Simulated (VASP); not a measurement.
# ZrMoC2 (R-3m) in VASP: single point with r2SCAN

Aim: the single point of ZrMoC2 with r2SCAN.

Program: VASP 6.6.1. These are calculated values, not measurements. Logs are shortened: lines on timing, memory, paths and dates and some standing lists are left out, and cuts for length are marked.

## 1. The cell of the first run

The structure is trigonal, space group R-3m (No. 166). Conventional cell: a = 3.189 Å, b = 3.189 Å, c = 15.678 Å, α = 90.00°, β = 90.00°, γ = 120.00°. Zr (site symmetry -3m) has 6 C at 2.30 Å within 3.0 Å. Within 2.9 Å of Mo (site symmetry -3m) lie 6 C at 2.21 Å. Within 2.9 Å of C (site symmetry 3m) lie 3 Mo at 2.21 Å and 3 Zr at 2.30 Å.

## 2. Single point, r2SCAN

POSCAR

```
ZrMoC2
1.0
    1.5946050586      0.9206456598      5.2260375471
   -1.5946050586      0.9206456598      5.2260375471
    0.0000000000     -1.8412913197      5.2260375471
Zr Mo C
1 1 2
Direct
    0.5000000000      0.5000000000      0.5000000000
    0.0000000000      0.0000000000      0.0000000000
    0.2551053295      0.2551053295      0.2551053295
    0.7448946705      0.7448946705      0.7448946705
```

INCAR.step1

```
SYSTEM = ZrMoC2
  PREC = Accurate
  ENCUT = 520
  ISMEAR = 0
  SIGMA = 0.1
  LREAL = .FALSE.
  LASPH = .TRUE.
  NELM = 60
  NBANDS = 25
  GGA = PE
  ALGO = Normal
  EDIFF = 1E-4
  LWAVE = .TRUE.
  LCHARG = .FALSE.
```

INCAR.step2

```
SYSTEM = ZrMoC2
  PREC = Accurate
  ENCUT = 520
  EDIFF = 1E-6
  ISMEAR = 0
  SIGMA = 0.1
  LREAL = .FALSE.
  LASPH = .TRUE.
  NELM = 60
  ALGO = Normal
  ISIF = 2
  LWAVE = .FALSE.
  LCHARG = .FALSE.
  METAGGA = R2SCAN
  LMIXTAU = .TRUE.
  NBANDS = 25
  ISTART = 1
```

KPOINTS

```
Automatic mesh
0
G
  15 15 15
  0 0 0
```

Potentials or basis: VASP PAW PBE potentials, release 64 (Zr_sv, Mo_sv, C).

Launch:

```sh
cat potpaw_PBE.64/Zr_sv/POTCAR potpaw_PBE.64/Mo_sv/POTCAR potpaw_PBE.64/C/POTCAR > POTCAR
cp INCAR.step1 INCAR
mpirun -np 1 vasp_std > vasp.out
cp INCAR.step2 INCAR
mpirun -np 1 vasp_std > vasp.out
```

OUTCAR:

```text
SYSTEM = ZrMoC2
   PREC = Accurate
   ENCUT = 520
   EDIFF = 1E-6
   ISMEAR = 0
   LREAL = .FALSE.
   LASPH = .TRUE.
   NELM = 60
   ISIF = 2
   METAGGA = R2SCAN
   ISTART = 1

 ion  position               nearest neighbor table
   1  0.500  0.500  0.500-   3 2.30   3 2.30   4 2.30   4 2.30   3 2.30   4 2.30   2 3.20   2 3.20
                             2 3.20   2 3.20   2 3.20   2 3.20
   2  0.000  0.000  0.000-   4 2.21   4 2.21   3 2.21   3 2.21   4 2.21   3 2.21   1 3.20   1 3.20
                             1 3.20   1 3.20   1 3.20   1 3.20
   3  0.255  0.255  0.255-   2 2.21   2 2.21   2 2.21   1 2.30   1 2.30   1 2.30
   4  0.745  0.745  0.745-   2 2.21   2 2.21   2 2.21   1 2.30   1 2.30   1 2.30

  LATTYP: Found a trigonal (rhomboedric) cell.
 ALAT       =     5.5409225015
 COS(alpha) =     0.8343573695

  Lattice vectors:

 A1 = (   1.5946050586,   0.9206456598,   5.2260375471)
 A2 = (  -1.5946050586,   0.9206456598,   5.2260375471)
 A3 = (   0.0000000000,  -1.8412913197,   5.2260375471)

Analysis of symmetry for initial positions (statically):
=====================================================================
 Subroutine PRICEL returns:
 Original cell was already a primitive cell.

 Routine SETGRP: Setting up the symmetry group for a
 trigonal (rhombohedral) supercell.

 Subroutine GETGRP returns: Found 12 space group operations
 (whereof 12 operations were pure point group operations)
 out of a pool of 12 trial point group operations.

The static configuration has the point symmetry D_3d.

Analysis of symmetry for dynamics (positions and initial velocities):
=====================================================================
 Subroutine PRICEL returns:
 Original cell was already a primitive cell.

 Routine SETGRP: Setting up the symmetry group for a
 trigonal (rhombohedral) supercell.

 Subroutine GETGRP returns: Found 12 space group operations
 (whereof 12 operations were pure point group operations)
 out of a pool of 12 trial point group operations.

The dynamic configuration has the point symmetry D_3d.

 Subroutine INISYM returns: Found 12 space group operations
 (whereof 12 operations are pure point group operations),
 and found     1 'primitive' translations

----------------------------------------------------------------------------------------

                                     Primitive cell

  volume of cell :      46.0330

  direct lattice vectors                    reciprocal lattice vectors
     1.594605059  0.920645660  5.226037547     0.313557264  0.181032371  0.063783188
    -1.594605059  0.920645660  5.226037547    -0.313557264  0.181032371  0.063783188
     0.000000000 -1.841291320  5.226037547     0.000000000 -0.362064742  0.063783188

  length of vectors
     5.540922501  5.540922501  5.540922502     0.367640004  0.367640004  0.367640004

  position of ions in fractional coordinates (direct lattice)
     0.500000000  0.500000000  0.500000000
     0.000000000  0.000000000  0.000000000
     0.255105329  0.255105329  0.255105329
     0.744894671  0.744894671  0.744894671

  ion indices of the primitive-cell ions
   primitive index   ion index
                 1           1
                 2           2
                 3           3
                 4           4

----------------------------------------------------------------------------------------

 KPOINTS: Automatic mesh

Automatic generation of k-mesh.
 Grid dimensions read from file:
 generate k-points for:   15   15   15

 Generating k-lattice:

  Cartesian coordinates                     Fractional coordinates (reciprocal lattice)
     0.020903818  0.012068825  0.004252213     0.066666667  0.000000000 -0.000000000
    -0.020903818  0.012068825  0.004252213     0.000000000  0.066666667 -0.000000000
     0.000000000 -0.024137649  0.004252213    -0.000000000 -0.000000000  0.066666667

  Length of vectors
     0.024509334  0.024509334  0.024509334

  Shift w.r.t. Gamma in fractional coordinates (k-lattice)
     0.000000000  0.000000000  0.000000000

 Subroutine IBZKPT returns following result:
 ===========================================

 Found    344 irreducible k-points:

 Following reciprocal coordinates:
            Coordinates               Weight
  0.000000  0.000000  0.000000      1.000000
  0.066667 -0.000000  0.000000      6.000000
  0.133333 -0.000000  0.000000      6.000000
  0.200000  0.000000  0.000000      6.000000
  0.266667 -0.000000  0.000000      6.000000
  0.333333 -0.000000 -0.000000      6.000000
[... 16 lines left out ...]
  0.133333  0.133333  0.000000      6.000000
  0.200000  0.133333 -0.000000     12.000000
 [... further k-points ...]
   k-points           NKPTS =    344   k-points in BZ     NKDIM =    344   number of bands    NBANDS=     25
   number of dos      NEDOS =    301   number of ions     NIONS =      4
   total plane-waves  NPLWV =  74088
   dimension x,y,z NGX =    42 NGY =   42 NGZ =   42
   dimension x,y,z NGXF=    84 NGYF=   84 NGZF=   84
   ions per type =               1   1   2
   NGX,Y,Z   is equivalent  to a cutoff of  12.60, 12.60, 12.60 a.u.
   NGXF,Y,Z  is equivalent  to a cutoff of  25.20, 25.20, 25.20 a.u.
 SYSTEM =  ZrMoC2
   PREC   = accura    normal or accurate (medium, high low for compatibility)
   ISTART =      1    job   : 0-new  1-cont  2-samecut
   ICHARG =      0    charge: 1-file 2-atom 10-const
   ISPIN  =      1    spin polarized calculation?
   LNONCOLLINEAR =      F non collinear calculations
   LSORBIT =      F    spin-orbit coupling
   LASPH  =      T    aspherical Exc in radial PAW
   ENCUT  =  520.0 eV  38.22 Ry    6.18 a.u.  10.30 10.30 10.30*2*pi/ulx,y,z
   NELM   =     60;   NELMIN=  2; NELMDL=  0     # of ELM steps
   EDIFF  = 0.1E-05   stopping-criterion for ELM
   LREAL  =      F    real-space projection
   EDIFFG = 0.1E-04   stopping-criterion for IOM
   NSW    =      0    number of steps for IOM
   IBRION =     -1    ionic relax: 0-MD 1-quasi-New 2-CG
   NFREE  =      0    steps in history (QN), initial steepest desc. (CG)
   ISIF   =      2    stress and relaxation
   ISYM   =      2    0-nonsym 1-usesym 2-fastsym
   POTIM  = 0.5000    time-step for ionic-motion
   TEBEG  =    0.0;   TEEND  =   0.0 temperature during run
   PSTRESS=    0.0 pullay stress
   NELECT =      34.0000    total number of electrons
   NUPDOWN=      -1.0000    fix difference up-down
   EMIN   =  10.00;   EMAX   =-10.00  energy-range for DOS
   EFERMI =   0.00;   METHOD = LEGACY
   ISMEAR =     0;   SIGMA  =   0.10  broadening in eV -4-tet -1-fermi 0-gaus
   EFERMI_NEDOS =   21; number of points for ismear=-14 and -15
   IALGO  =     38    algorithm
   IMIX   =      4    mixing-type and parameters
     AMIX     =   0.40;   BMIX     =  1.00
     AMIX_MAG =   1.60;   BMIX_MAG =  1.00
  volume/ion in A,a.u.               =      11.51        77.66
  Fermi-wavevector in a.u.,A,eV,Ry     =   1.479828  2.796470 29.795287  2.189892
  Thomas-Fermi vector in A             =   2.593938
   LORBIT       =      0    0 simple, 1 ext, 2 COOP (PROOUT), +10 PAW based schemes
   METAGGA = R2SCAN    functional components
   LHFCALC =     F    Hartree Fock is set to
   AEXX    =    0.0000 exact exchange contribution
   IVDW    =     0    specifies the selected vdW correction
   LEPSILON=     F    determine dielectric tensor
   LRPA    =     F    only Hartree local field effects (RPA)
 non-spin polarized calculation
 Gauss-broadening in eV      SIGMA  =   0.10
  energy-cutoff  :      520.00
  volume of cell :       46.03
 maximum number of plane-waves:      1257
 NGX is ok and might be reduce to    42
   NGX = 21   NGY = 21   NGZ = 21

 number of electron      34.0000001 magnetization

 Free energy of the ion-electron system (eV)
  ---------------------------------------------------
  ext. energy  EPLUGINS =         0.00000000
  ---------------------------------------------------
  free energy    TOTEN  =       -70.68860815 eV

  energy without entropy =      -70.68207696  energy(sigma->0) =      -70.68534255

 E-fermi :  11.6910     XC(G=0): -13.8079

 val. band max:       11.6881300434   @ k =  -0.4667   0.2667  -0.0000
 cond. band min:      11.6931968738   @ k =  -0.3333   0.4667   0.3333
 fundamental gap:      0.0050668304
 Fermi energy:        11.6910407039

 k-point     1 :       0.0000    0.0000    0.0000
  band No.  band energies     occupation
      1     -52.2047      2.00000
      2     -38.9034      2.00000
      3     -25.5323      2.00000
      4     -25.4244      2.00000
      5     -25.4244      2.00000
      6     -16.4968      2.00000
[... 17 lines left out ...]
     24      15.6530      0.00000
     25      18.0849      0.00000

 k-point     2 :       0.0667   -0.0000    0.0000
  band No.  band energies     occupation
      1     -52.2029      2.00000
      2     -38.8984      2.00000
      3     -25.5287      2.00000
      4     -25.4420      2.00000
      5     -25.4284      2.00000
      6     -16.4890      2.00000
[... 17 lines left out ...]
     24      15.5611      0.00000
     25      18.4491      0.00000

 k-point     3 :       0.1333   -0.0000    0.0000
  band No.  band energies     occupation
      1     -52.1980      2.00000
      2     -38.8843      2.00000
      3     -25.5187      2.00000
      4     -25.4912      2.00000
      5     -25.4397      2.00000
      6     -16.4668      2.00000
[... 552 lines left out ...]
 k-point    23 :       0.1333    0.1333    0.0000
  band No.  band energies     occupation
      1     -52.1980      2.00000
      2     -38.8843      2.00000
      3     -25.5181      2.00000
      4     -25.4913      2.00000
      5     -25.4398      2.00000
      6     -16.4686      2.00000
[... 17 lines left out ...]
     24      15.5797      0.00000
     25      19.1216      0.00000

 k-point    24 :       0.2000    0.1333   -0.0000
  band No.  band energies     occupation
      1     -52.1934      2.00000
      2     -38.8714      2.00000
      3     -25.5341      2.00000
      4     -25.5089      2.00000
      5     -25.4522      2.00000
      6     -16.4484      2.00000
[... 17 lines left out ...]
     24      16.2665      0.00000
     25      18.9097      0.00000

 [... further k-points ...]

------------------------ aborting loop because EDIFF is reached ----------------------------------------

  FORCE on cell =-STRESS in cart. coord.  units (eV):
  Direction    XX          YY          ZZ          XY          YZ          ZX
  --------------------------------------------------------------------------------------
  -------------------------------------------------------------------------------------
  Total        0.1736242      0.1736242      0.1658880      0.0000000     -0.0000000      0.0000000
  in kB        6.0429825      6.0429825      5.7737265      0.0000000     -0.0000000      0.0000000
  external PRESSURE =       5.9532305 kB  Pullay stress =       0.0000000 kB

 VOLUME and BASIS-vectors are now :
 -----------------------------------------------------------------------------
  energy-cutoff  :      520.00
  volume of cell :       46.03
      direct lattice vectors                 reciprocal lattice vectors
     1.594605059  0.920645660  5.226037547     0.313557264  0.181032371  0.063783188
    -1.594605059  0.920645660  5.226037547    -0.313557264  0.181032371  0.063783188
     0.000000000 -1.841291320  5.226037547     0.000000000 -0.362064742  0.063783188

 POSITION                                       TOTAL-FORCE (eV/Angst)
 -----------------------------------------------------------------------------------
      0.00000     -0.00000      7.83906        -0.000000      0.000000      0.000000
      0.00000      0.00000      0.00000         0.000000      0.000000     -0.000000
      0.00000     -0.00000      3.99957         0.000000      0.000000     -0.014727
      0.00000     -0.00000     11.67854         0.000000     -0.000000      0.014727
 -----------------------------------------------------------------------------------
    total drift:                                0.000000      0.000000     -0.000000

  FREE ENERGIE OF THE ION-ELECTRON SYSTEM (eV)
  ---------------------------------------------------
  free  energy   TOTEN  =       -70.6886081495 eV

  energy  without entropy=      -70.6820769601  energy(sigma->0) =      -70.68534255
```

Run time: 76 min. Hardware: 1 thread of AMD EPYC 7R13, shared host; peak memory 0.59 GiB.

What came out:

```yaml
Free_energy: -70.6886 eV
Pressure: 0.6 GPa
Largest_force: 0.015 eV/Å
Band_gap_on_the_k_mesh: zero (bands 17 and 18 overlap by 1.54 eV)
```

Forces on the atoms (eV/Å):
```
Zr   0.000  0.000  0.000
Mo   0.000  0.000  0.000
C    0.000  0.000 -0.015
C    0.000  0.000  0.015
```

Caveat: the PAW data sets were made with another functional, which shifts forces and pressure a little.
